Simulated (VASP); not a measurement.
# TiPd under changes of volume

One of the cells (15.620 Å³/atom); the others are scaled copies at fixed shape and fractional positions:

```xyz
2
Lattice="2.8334 0.0000 0.0000 0.0000 2.8334 0.0000 0.0000 0.0000 3.8914" Properties=species:S:1:pos:R:3 pbc="T T T"
Pd    1.4167    1.4167    1.9457
Ti    0.0000    0.0000    0.0000
```

The cell comes from a database or a generator and needn't be the stable form of this composition.

| Property | Result |
| --- | --- |
| Program | VASP 6.6.1 |
| Functional | PBE |
| Potentials or basis | VASP PAW PBE potentials, release 64 (Pd, Ti_sv) |
| Cutoff | 520 eV |
| k mesh | 9 × 9 × 7 |
| Occupations | fermi-dirac, width 0.05 eV |
| Spin | no spin polarisation |

| volume (Å³/atom) | energy over the lowest point (meV/atom) | pressure (GPa) |
| --- | --- | --- |
| 14.395 | ? | ? |
| 14.701 | 27.44 | 10.4 |
| 15.007 | 11.33 | 6.5 |
| 15.620 | 0.00 | -0.3 |
| 15.926 | 3.35 | -3.2 |
| 16.232 | 11.88 | -5.7 |

Q: What does the run at 14.395 Å³/atom give?

A: Energy over the lowest point 51.58 meV/atom; pressure 14.9 GPa.

Worked out: A Birch-Murnaghan fit of order 3 (a polynomial in V^(-2/3)) to the other rows has its minimum at 15.59 Å³/atom with B0 = V·E''(V) = 156 GPa and B' = 4.6 at fixed shape and positions, which overstates the stiffness. It gives 51.61 meV/atom at 14.395 Å³/atom, against the run's 51.58, and -dE/dV = 14.9 GPa, against 14.9.

Energies are extrapolated to zero smearing.

Run times: 4 timed runs behind this (PBE equation of state; inputs of 2 atoms) took 17 to 20 s of wall time each, on one MPI rank of Intel Xeon Platinum 8488C (Sapphire Rapids). Launch command: `mpirun -np 1 vasp_std > vasp.out`. The hosts were shared, so the times are rough.
